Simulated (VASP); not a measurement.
# Cl (P1) in VASP: a series of runs, part 2 of 2

VASP 6.6.1.

**3. Single point, PBEsol**

INCAR

```
ALGO     = Normal         # electronic algorithm
EDIFF    = 1E-6           # SCF threshold, eV
ENCUT    = 520            # plane-wave cutoff, eV
GGA      = PS             # functional
ISIF     = 2              # what is computed and relaxed
ISMEAR   = -1             # smearing method
LASPH    = T              # aspherical terms in the spheres
LCHARG   = F              # write CHGCAR
LREAL    = Auto         
LWAVE    = F              # write WAVECAR
NBANDS   = 70             # bands
NELM     = 60             # most SCF steps
PREC     = Accurate       # precision mode
SIGMA    = 0.2241         # smearing width, eV
```

KPOINTS

```
Automatic mesh
0
Gamma
  2 2 1
  0.5 0.5 0
```

POSCAR

```
Cl
1.0
   -6.4414279204     -4.6246149172      0.0000000000
    6.4414279204     -4.6246149172      0.0000000000
    0.0000000000      0.0000000000      8.5266337537
Cl
16
Direct
    0.0297869014      0.0680136740      0.0985290355
    0.5346687583      0.0849142884      0.0211231073
    0.0415727615      0.4814474344      0.1167729292
    0.6785759141      0.3752054465      0.1286390423
    0.2781905027      0.2513852660      0.3329075790
    0.8068373431      0.3931888427      0.3593890729
    0.3563503687      0.9151967991      0.3427215340
    0.8054306980      0.8906153817      0.4927395877
    0.4616398809      0.4026290521      0.8885467840
    1.0765901038      0.5094647637      0.8679168373
    0.4143641221      0.8676022916      0.8403965981
    0.8558172965      0.8943842110      0.9635982074
    0.1590962985      0.2220236502      0.5348260676
    0.7776848618      0.3157573146      0.6491037565
    0.1884829171      0.8400033645      0.5042281778
    0.6656527175      0.6042060934      0.5610421578
```

Potentials or basis: VASP PAW PBE potentials, release 64 (Cl).

Started as:

```console
> cat potpaw_PBE.64/Cl/POTCAR > POTCAR
> mpirun -np 1 vasp_std > vasp.out
```

OUTCAR:

```text
EDIFF = 1E-6
   ENCUT = 520
   GGA = PS
   ISIF = 2
   ISMEAR = -1
   LASPH = T
   LREAL = Auto
   NELM = 60
   PREC = Accurate

 ion  position               nearest neighbor table
   1  0.030  0.068  0.099-  12 1.98
   2  0.535  0.085  0.021-  11 2.28   4 2.40
   3  0.042  0.481  0.117-  10 2.14
   4  0.679  0.375  0.129-   6 2.20   2 2.40
   5  0.278  0.251  0.333-  13 1.94
   6  0.807  0.393  0.359-   4 2.20  14 2.54
   7  0.356  0.915  0.343-  15 1.88
   8  0.805  0.891  0.493-  16 2.26
   9  0.462  0.403  0.889-
[... 354 lines left out ...]
  Total        5.3082185      0.3420746     -1.5927832      2.3217170      1.8926187      2.6323577
  in kB       16.7414873      1.0788624     -5.0234479      7.3224182      5.9690934      8.3021418
  external PRESSURE =       4.2656339 kB  Pullay stress =       0.0000000 kB

 VOLUME and BASIS-vectors are now :
 -----------------------------------------------------------------------------
  energy-cutoff  :      520.00
  volume of cell :      508.00
      direct lattice vectors                 reciprocal lattice vectors
    -6.441427920 -4.624614917  0.000000000    -0.077622541 -0.108117110  0.000000000
     6.441427920 -4.624614917  0.000000000     0.077622541 -0.108117110  0.000000000
     0.000000000  0.000000000  8.526633754     0.000000000  0.000000000  0.117279577

 POSITION                                       TOTAL-FORCE (eV/Angst)
 -----------------------------------------------------------------------------------
      0.24624     -0.45229      0.84012        -0.139290      0.076133      0.146732
     -2.89706     -2.86533      0.18011        -0.651104      1.285807     -1.267487
      2.83342     -2.41877      0.99568        -0.446154     -1.242948     -1.407301
     -1.95414     -4.87333      1.09686         1.125051      0.548935      0.052099
     -0.17266     -2.44908      2.83858         0.365185     -0.688838     -0.535703
     -2.66449     -5.54966      3.06438        -0.621658      0.649312     -0.248923
[... 8 lines left out ...]
      4.19672     -4.75635      4.29937         0.373863      1.519949      1.725987
     -0.39580     -5.87261      4.78380         1.089798     -1.989019      0.146164
 -----------------------------------------------------------------------------------
    total drift:                               -0.000160      0.001574     -0.001555

  FREE ENERGIE OF THE ION-ELECTRON SYSTEM (eV)
  ---------------------------------------------------
  free  energy   TOTEN  =       -28.4504915233 eV

  energy  without entropy=      -27.1098436247  energy(sigma->0) =      -27.78016757
```

stdout:

```text
POSCAR found type information on POSCAR Cl
 POSCAR found :  1 types and      16 ions
 scaLAPACK will be used
 -----------------------------------------------------------------------------
|                                                                             |
|                                                                             |
|     You enforced a specific xc type in the INCAR file but a different       |
|     I HOPE YOU KNOW WHAT YOU ARE DOING!                                     |
|                                                                             |
 -----------------------------------------------------------------------------

 LDA part: xc-table for (Slater+PW92), standard interpolation
 POSCAR, INCAR and KPOINTS ok, starting setup
 FFT: planning ... GRIDC
 FFT: planning ... GRID_SOFT
 FFT: planning ... GRID
 WAVECAR not read
 entering main loop
```

Run time: 3.5 min. Hardware: 1 thread of Oxide Virtual Turin-like, shared host; peak memory 0.44 GiB.

Results:

```yaml
Free_energy: -28.4505 eV
Pressure: 0.4 GPa
Largest_force: 2.555 eV/Å
Band_gap_on_the_k_mesh: 0.14 eV
```

Forces in eV/Å, atoms in the order of the input:
```
Cl  -0.139  0.076  0.147
Cl  -0.651  1.286 -1.267
Cl  -0.446 -1.243 -1.407
Cl   1.125  0.549  0.052
Cl   0.365 -0.689 -0.536
Cl  -0.622  0.649 -0.249
Cl  -1.391 -1.156 -1.805
Cl  -0.450  1.855  0.496
Cl   0.000 -0.256  0.115
Cl  -0.074  0.402  1.392
Cl   0.362 -0.973  1.252
Cl  -0.074  0.186 -0.234
Cl   0.492  0.081  0.556
Cl   0.039 -0.298 -0.383
Cl   0.374  1.520  1.726
Cl   1.090 -1.989  0.146
```

Levels at points of the mesh, in eV from the valence-band top:
| k point | band 52 | band 53 | band 54 | band 55 | band 56 | band 57 | band 58 | band 59 | band 60 | band 61 |
| --- | --- | --- | --- | --- | --- | --- | --- | --- | --- | --- |
| (0.25, 0.25, 0.00) | -0.36 | -0.26 | -0.23 | -0.10 | -0.01 | 0.21 | 1.20 | 1.58 | 1.69 | 2.20 |

Caveat: the k points lie up to 0.74 Å⁻¹ apart; the atoms stand as in a frame of molecular dynamics; semilocal functionals underestimate gaps, and a narrow one can read as zero; the PAW data sets were made with another functional, which shifts forces and pressure a little; a shifted mesh leaves out Γ, where band edges can lie.

**4. Single point, PBEsol**

INCAR

```
ALGO = Normal
EDIFF = 1E-6
ENCUT = 520
GGA = PS
ISIF = 2
ISMEAR = -1
LASPH = T
LCHARG = T
LELF = T
LREAL = Auto
LVHAR = T
LWAVE = F
NBANDS = 70
NELM = 80
PREC = Accurate
SIGMA = 0.2241
```

KPOINTS is that of step 3.

POSCAR

```
Cl
1.0
   -6.4414279204     -4.6246149172      0.0000000000
    6.4414279204     -4.6246149172      0.0000000000
    0.0000000000      0.0000000000      8.5266337537
Cl
16
Direct
    0.0839768104      0.0981157562      0.1202320904
    0.5672254704      0.0681591081     -0.0595923332
    0.0838049569      0.5151065308      0.0861792615
    0.6980437277      0.4109056858      0.1679545576
    0.2230751168      0.3157753701      0.2993543611
    0.8047795058      0.4773410828      0.3746727129
    0.3748574287      0.8500882374      0.3836957344
    0.7261221875      0.7884659729      0.4793806229
    0.4726237559      0.3159244941      0.9100424885
    1.0664095583      0.5113657009      0.8497309969
    0.4350557714      0.8416996138      0.8478817326
    0.8891372267      0.9257736686      0.9519209144
    0.1498364063      0.2171297153      0.5207117050
    0.7844821318      0.3597078374      0.6414631094
    0.1163980518      0.8638615117      0.4407041640
    0.6140239670      0.5712208800      0.6038321979
```

Started as:

```console
> cat potpaw_PBE.64/Cl/POTCAR > POTCAR
> mpirun -np 1 vasp_std > vasp.out
```

It took 3.7 min on 1 thread of Oxide Virtual Turin-like, shared host; peak memory 0.43 GiB.

Results (log left out):

* Free energy: -27.8534 eV
* Pressure: 2.4 GPa
* Largest force: 2.040 eV/Å
* Band gap on the k mesh: 0.19 eV

Forces on the atoms (eV/Å):
```
Cl   0.394  1.667 -1.108
Cl  -0.134 -0.698  0.413
Cl  -0.277 -0.799 -0.454
Cl   0.873  0.940 -1.460
Cl  -0.060 -0.426  1.040
Cl  -1.798 -0.311 -0.207
Cl   1.079  0.708  0.421
Cl   1.208 -0.536 -0.105
Cl   1.037 -0.500 -0.128
Cl  -0.007  0.216  0.476
Cl  -0.680  1.211 -0.466
Cl  -0.488 -0.852  0.497
Cl   0.705 -0.862  0.011
Cl  -1.598  0.266  0.678
Cl  -1.912 -0.071 -0.463
Cl   1.659  0.046  0.856
```

Stress tensor (GPa, compression positive):
```
 3.36 -1.68  0.08
-1.68  1.53 -0.95
 0.08 -0.95  2.45
```

Levels at points of the mesh, in eV from the valence-band top:
```tsv
k point	band 54	band 55	band 56	band 57	band 58	band 59
(0.25, 0.25, 0.00)	-0.58	-0.17	0.00	0.20	1.02	1.19
```

Caveat: the k points lie up to 0.74 Å⁻¹ apart; the atoms stand as in a frame of molecular dynamics; semilocal functionals underestimate gaps, and a narrow one can read as zero; this functional lacks dispersion, which holds the molecules together, so the pressure and a relaxed volume are unreliable; the PAW data sets were made with another functional, which shifts forces and pressure a little; a shifted mesh leaves out Γ, where band edges can lie. A k mesh can miss the band edges.

**5. The runs side by side**

```tsv
cell	gap on the mesh (eV)	pressure (GPa)	largest force (eV/Å)
as given, atomic positions A	0.88	0.3	3.77
as given, atomic positions B	0.14	0.4	2.55
as given, atomic positions C	0.19	2.4	2.04
```

Alike in all rows: task single point; level PBEsol; potentials or basis VASP PAW PBE potentials, release 64 (Cl); no spin polarisation; k mesh 2 × 2 × 1, shifted; cutoff (eV) 520; smearing fermi-dirac 0.2241 eV.

Caveats: all runs use coarse meshes; the atoms stand as in a frame of molecular dynamics; the PAW data sets were made with another functional, which shifts forces and pressure a little; a shifted mesh leaves out Γ, where band edges can lie; this functional lacks dispersion, which holds the molecules together, so the pressure and a relaxed volume are unreliable (at least some runs); semilocal functionals underestimate gaps, and a narrow one can read as zero (at least some runs).

Total energies depend on the potentials used, so only differences within one code and one set of settings carry meaning.
